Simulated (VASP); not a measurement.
# Local probes of BaTiO3, part 3 of 3

Aim: the field gradients that the nuclei of BaTiO3 feel, by functional. The cell has space group P4mm. The start is a cell from a database of measured crystal structures.

VASP 6.6.1, plane waves and PAW; the level of theory is named at each step.

Still holding for the runs below: This run has no spin polarisation, although Ti can carry a moment.

So far. Step 2 (Relaxation): At LDA, with these data sets, the largest force is down to 0.0052 eV/Å. Step 3 (Local probes at LDA): The largest gradient is 24.12 V/Å², at O3.

The database entry behind the starting cell differs from later determinations by our own check (c/a about 0.6 % short), so it need not match the best structure at ambient conditions.

## 5. Local probes at r2SCAN

This step: r2SCAN, no spin polarisation; plane waves and PAW (Ba_sv, Ti_sv, O) (VASP 6.6.1).

Field gradients probe the charge near the nuclei, so LASPH is on and the cutoff is at least 1.4 times the default of the data sets; this run is at r2SCAN.

Input file INCAR:

```
SYSTEM = BaTiO3
PREC = Accurate
ENCUT = 560
EDIFF = 1E-07
NELM = 100
ISMEAR = -1
SIGMA = 0.05
LREAL = .FALSE.
ALGO = Normal
METAGGA = R2SCAN
LASPH = .TRUE.
NBANDS = 26
LORBIT = 11
LWAVE = .FALSE.
LCHARG = .FALSE.
KPAR = 2
LEFG = .TRUE.
```

Input file POSCAR:

```
BaTiO3
1.0
    3.9998000000      0.0000000000      0.0000000000
    0.0000000000      3.9998000000      0.0000000000
    0.0000000000      0.0000000000      4.0180000000
Ba Ti O
1 1 3
Direct
    0.0000000000      0.0000000000      0.9985186609
    0.5000000000      0.5000000000      0.4852497549
    0.0000000000      0.5000000000      0.5163333183
    0.5000000000      0.0000000000      0.5163333183
    0.5000000000      0.5000000000      0.0265649475
```

Input file KPOINTS:

```
Automatic mesh
0
Gamma
8 8 8
0 0 0
```

Potentials, in the order of the species: Ba_sv, Ti_sv and O (PBE family, release 64).

Command:

```bash
mpirun -np 2 vasp_std
```

The log of the run:

```text
[banner, memory and clock lines left out]
running    2 mpi-ranks, on    1 nodes
 distrk:  each k-point on    1 cores,    2 groups
 distr:  one band on    1 cores,    1 groups

 POSCAR found type information on POSCAR BaTiO
 POSCAR found :  3 types and       5 ions
 [... a notice as in an earlier step ...]

 LDA part: xc-table for (None), standard interpolation
 POSCAR, INCAR and KPOINTS ok, starting setup
 FFT: planning ... GRIDC
 FFT: planning ... GRID_SOFT
 FFT: planning ... GRID
 WAVECAR not read
 entering main loop
       N       E                     dE             d eps       ncg     rms          rms(c)
DAV:   1     0.433181746521E+03    0.43318E+03   -0.22594E+04  3900   0.180E+03
DAV:   2    -0.431164109191E+02   -0.47630E+03   -0.46014E+03  4546   0.483E+02
DAV:   3    -0.944319071965E+02   -0.51315E+02   -0.50189E+02  5612   0.150E+02
DAV:   4    -0.970035034117E+02   -0.25716E+01   -0.25671E+01  5780   0.296E+01
DAV:   5    -0.970914747128E+02   -0.87971E-01   -0.87943E-01  5540   0.424E+00    0.232E+01
DAV:   6    -0.735537310839E+02    0.23538E+02   -0.43851E+01  5494   0.748E+01    0.667E+00
DAV:   7    -0.741986098352E+02   -0.64488E+00   -0.47036E+00  4842   0.138E+01    0.502E+00
DAV:   8    -0.742258657085E+02   -0.27256E-01   -0.41671E-01  5102   0.529E+00    0.165E+00
DAV:   9    -0.742534011594E+02   -0.27535E-01   -0.94098E-02  5338   0.233E+00    0.653E-01
DAV:  10    -0.742558664758E+02   -0.24653E-02   -0.77014E-02  4264   0.155E+00    0.558E-01
DAV:  11    -0.742554306601E+02    0.43582E-03   -0.58434E-02  5712   0.211E+00    0.499E-01
DAV:  12    -0.742516536584E+02    0.37770E-02   -0.10222E-02  5690   0.942E-01    0.872E-02
DAV:  13    -0.742515894368E+02    0.64222E-04   -0.86213E-04  4974   0.226E-01    0.413E-02
DAV:  14    -0.742515612323E+02    0.28205E-04   -0.14107E-04  5122   0.101E-01    0.130E-02
DAV:  15    -0.742515611342E+02    0.98133E-07   -0.11858E-05  4818   0.245E-02    0.651E-03
DAV:  16    -0.742515597755E+02    0.13587E-05   -0.29666E-06  6144   0.158E-02    0.236E-03
DAV:  17    -0.742515594965E+02    0.27896E-06   -0.65060E-07  4612   0.543E-03    0.888E-04
DAV:  18    -0.742515594979E+02   -0.13883E-08   -0.73481E-08  2588   0.293E-03
ion   1
     0.0000000     0.0000000     0.0000000     0.0299349    -0.0000000    -0.0000000
     0.0000600     0.0000000     0.0000000     0.0299349    -0.0000000    -0.0000000
     0.0000826     0.0000000     0.0000000     0.0299349    -0.0000000    -0.0000000
     0.0001137     0.0000000     0.0000000     0.0299349    -0.0000000    -0.0000000
     0.0001566     0.0000000     0.0000000     0.0299349    -0.0000000    -0.0000000

     0.0000000     0.0000000     0.0000000     5.9433648    -0.0000000    -0.0000000
     0.0000600     0.0000000     0.0000000     5.9418174    -0.0000000    -0.0000000
     0.0000826     0.0000000     0.0000000     5.9410305    -0.0000000    -0.0000000
     0.0001137     0.0000000     0.0000000     5.9398001    -0.0000000    -0.0000000
     0.0001566     0.0000000     0.0000000     5.9378853    -0.0000000    -0.0000000

ion   2
     0.0000000    -0.0000000    -0.0000000     1.6509571    -0.0000000    -0.0000000
     0.0000422    -0.0000000    -0.0000000     1.6509571    -0.0000000    -0.0000000
     0.0000581    -0.0000000    -0.0000000     1.6509571    -0.0000000    -0.0000000
     0.0000800    -0.0000000    -0.0000000     1.6509571    -0.0000000    -0.0000000
     0.0001102    -0.0000000    -0.0000000     1.6509571    -0.0000000    -0.0000000

     0.0000000    -0.0000000    -0.0000000     2.2452700    -0.0000000    -0.0000000
     0.0000422    -0.0000000    -0.0000000     2.2453045    -0.0000000    -0.0000000
     0.0000581    -0.0000000    -0.0000000     2.2453264    -0.0000000    -0.0000000
     0.0000800    -0.0000000    -0.0000000     2.2453634    -0.0000000    -0.0000000
     0.0001102    -0.0000000    -0.0000000     2.2454257    -0.0000000    -0.0000000

ion   3
     0.0000000     0.0000000     0.0000000     3.2391759     0.0000000    -5.2254626
     0.0000293     0.0000000     0.0000000     3.2391759     0.0000000    -5.2254626
     0.0000403     0.0000000     0.0000000     3.2391759     0.0000000    -5.2254626
     0.0000555     0.0000000     0.0000000     3.2391758     0.0000000    -5.2254625
     0.0000765     0.0000000     0.0000000     3.2391757     0.0000000    -5.2254623

     0.0000000     0.0000000     0.0000000    11.5406805     0.0000000   -19.0945988
     0.0000293     0.0000000     0.0000000    11.5406774     0.0000000   -19.0945935
     0.0000403     0.0000000     0.0000000    11.5406753     0.0000000   -19.0945900
     0.0000555     0.0000000     0.0000000    11.5406717     0.0000000   -19.0945840
     0.0000765     0.0000000     0.0000000    11.5406656     0.0000000   -19.0945739

ion   4
     0.0000000     0.0000000    -0.0000000     3.2391759     0.0000000     5.2254626
     0.0000293     0.0000000    -0.0000000     3.2391759     0.0000000     5.2254626
     0.0000403     0.0000000    -0.0000000     3.2391759     0.0000000     5.2254626
     0.0000555     0.0000000    -0.0000000     3.2391758     0.0000000     5.2254625
     0.0000765     0.0000000    -0.0000000     3.2391757     0.0000000     5.2254623

     0.0000000     0.0000000    -0.0000000    11.5406805     0.0000000    19.0945988
     0.0000293     0.0000000    -0.0000000    11.5406774     0.0000000    19.0945935
     0.0000403     0.0000000    -0.0000000    11.5406753     0.0000000    19.0945900
     0.0000555     0.0000000    -0.0000000    11.5406717     0.0000000    19.0945840
     0.0000765     0.0000000    -0.0000000    11.5406656     0.0000000    19.0945739

ion   5
     0.0000000     0.0000000     0.0000000    -2.3469025     0.0000000    -0.0000000
     0.0000293     0.0000000     0.0000000    -2.3469025     0.0000000    -0.0000000
     0.0000403     0.0000000     0.0000000    -2.3469024     0.0000000    -0.0000000
     0.0000555     0.0000000     0.0000000    -2.3469024     0.0000000    -0.0000000
     0.0000765     0.0000000     0.0000000    -2.3469023     0.0000000    -0.0000000

     0.0000000     0.0000000     0.0000000   -11.1700652     0.0000000    -0.0000000
     0.0000293     0.0000000     0.0000000   -11.1700618     0.0000000    -0.0000000
     0.0000403     0.0000000     0.0000000   -11.1700596     0.0000000    -0.0000000
     0.0000555     0.0000000     0.0000000   -11.1700557     0.0000000    -0.0000000
     0.0000765     0.0000000     0.0000000   -11.1700493     0.0000000    -0.0000000

   1 F= -.74251559E+02 E0= -.74251559E+02  d E =-.547132E-10
```

Elapsed: 2.7 min, on 2 MPI ranks of Intel Xeon Platinum 8375C at 2.90GHz (Ice Lake), shared host; peak memory 0.56 GiB; 5.3 min of CPU time.

From OUTCAR (step 5):

```text
The static configuration has the point symmetry C_4v.

 Found     75 irreducible k-points:

   NELECT =      40.0000    total number of electrons

 E-fermi :   4.5751

 k-point     1 :       0.0000    0.0000    0.0000
  band No.  band energies     occupation
    ...
     16       2.1763      2.00000
     17       2.3909      2.00000
     18       3.1349      2.00000
     19       3.2120      2.00000
     20       3.2120      2.00000
     21       5.7702      0.00000
     22       6.0970      0.00000
     23       6.0970      0.00000
     24       7.8640      0.00000
     25       8.0817      0.00000
    ...

 k-point     2 :       0.1250    0.0000    0.0000
  band No.  band energies     occupation
    ...
     16       2.0597      2.00000
     17       2.2987      2.00000
     18       2.8272      2.00000
     19       3.0652      2.00000
     20       3.1542      2.00000
     21       6.0437      0.00000
     22       6.1368      0.00000
     23       6.2374      0.00000
     24       8.0066      0.00000
     25       8.3843      0.00000
    ...

  Total        0.4406241      0.4406241      1.6157782      0.0000000      0.0000000      0.0000000
  in kB       10.9822748     10.9822748     40.2722461      0.0000000      0.0000000      0.0000000
  external PRESSURE =      20.7455985 kB  Pullay stress =       0.0000000 kB

 POSITION                                       TOTAL-FORCE (eV/Angst)
 -----------------------------------------------------------------------------------
      0.00000      0.00000      4.01205         0.000000     -0.000000      0.079138
      1.99990      1.99990      1.94973        -0.000000      0.000000      0.106279
      0.00000      1.99990      2.07463        -0.000000      0.000000     -0.045808
      1.99990      0.00000      2.07463        -0.000000     -0.000000     -0.045808
      1.99990      1.99990      0.10674        -0.000000     -0.000000     -0.093801
 -----------------------------------------------------------------------------------
    total drift:                                0.000000     -0.000000      0.005175

  FREE ENERGIE OF THE ION-ELECTRON SYSTEM (eV)
  ---------------------------------------------------
  free  energy   TOTEN  =       -74.2515594979 eV

  energy  without entropy=      -74.2515594978  energy(sigma->0) =      -74.25155950

 Electric field gradients after diagonalization (V/A^2)
 (convention: |V_zz| > |V_xx| > |V_yy|)
----------------------------------------------------------------------
 ion       V_xx      V_yy      V_zz     asymmetry (V_yy - V_xx)/ V_zz
----------------------------------------------------------------------
   1       3.760     3.760    -7.521       0.000
   2       0.536     0.536    -1.071       0.000
   3     -16.325   -15.385    31.710       0.030
   4     -16.325   -15.385    31.710       0.030
   5      -9.254    -9.254    18.508       0.000
----------------------------------------------------------------------

 total charge
# of ion       s       p       d       tot
------------------------------------------
    1        2.018   5.670   0.305   7.993
    2        2.213   6.273   1.678  10.163
    3        1.564   3.501   0.000   5.065
    4        1.564   3.501   0.000   5.065
    5        1.570   3.504   0.000   5.075
--------------------------------------------------
tot          8.930  22.449   1.982  33.361

[... 8 parts as in an earlier step ...]

[... 5 further parts left out ...]
```

The atoms bear forces, and field gradients depend strongly on their positions. The PAW data sets were made with PBE, which is usual practice but a small mismatch for other functionals.

Numbers from this step:

* free energy (TOTEN): -74.2516 eV
* Fermi energy: 4.575 eV
* pressure: 2.075 GPa

Electric field gradients, by row:

```tsv
atom	Vxx (V/Å²)	Vyy (V/Å²)	Vzz (V/Å²)	asymmetry
Ba1	3.76	3.76	-7.521	0
Ti2	0.536	0.536	-1.071	0
O3	-16.32	-15.38	31.71	0.03
O4	-16.32	-15.38	31.71	0.03
O5	-9.254	-9.254	18.51	0
```

The largest gradient is 31.71 V/Å², at O3.

## 6. Summary

This step: electric field gradients, LDA, r2SCAN; plane waves and PAW (VASP 6.6.1).

No new run; the numbers come from the runs before.

Cost is wall time times ranks on a shared host. EFG, by row:

```tsv
functional	Vzz Ba1 (V/Å²)	Vzz Ti2 (V/Å²)	Vzz O3 (V/Å²)	Vzz O5 (V/Å²)	cost (core minutes)
LDA	-7.345	-3.265	24.12	10.48	1.73
r2SCAN	-7.521	-1.071	31.71	18.51	5.37
```

## 7. Outcome

```
LDA    : largest |Vzz| 24.1 V/Å²
r2SCAN : largest |Vzz| 31.7 V/Å²
```

What this shows: The largest field gradient is that at O3, Vzz = 24.1 V/Å² at LDA, with an asymmetry of 0.07. On that site the functionals span 24.1 to 31.7 V/Å², at costs of 1.7 to 5.4 core minutes. For isotopes with a quadrupole moment, the coupling follows from Vzz times that moment. Kohn-Sham core levels are too shallow against measured binding energies; only differences between inequivalent sites of one element, where there are any, carry meaning. The given cell is kept, although it stands at -5.5 GPa at LDA and ENCUT = 560 eV, which holds the mismatch of the given cell with this functional and any basis-set error; the relaxation of the atoms, at LDA and ENCUT = 520 eV, gave -7.0 GPa. Not tabulated here, as repeats of values shown or as unfit to read for their mesh, reference level or band range: gaps (local probes, relaxation).

[Lines on the potential files, build, host, timing and source positions are cut from VASP's logs without a mark.]

[Logs are printed without paths, hosts, clocks, repeated set-up lines and the standing remarks that a program may print on its own settings, such as how far it seeks lower states.]

[Hosts, paths, dates, database ids (printed as entryN), source tags and the programs' standing remarks are cut or masked in the printed files.]
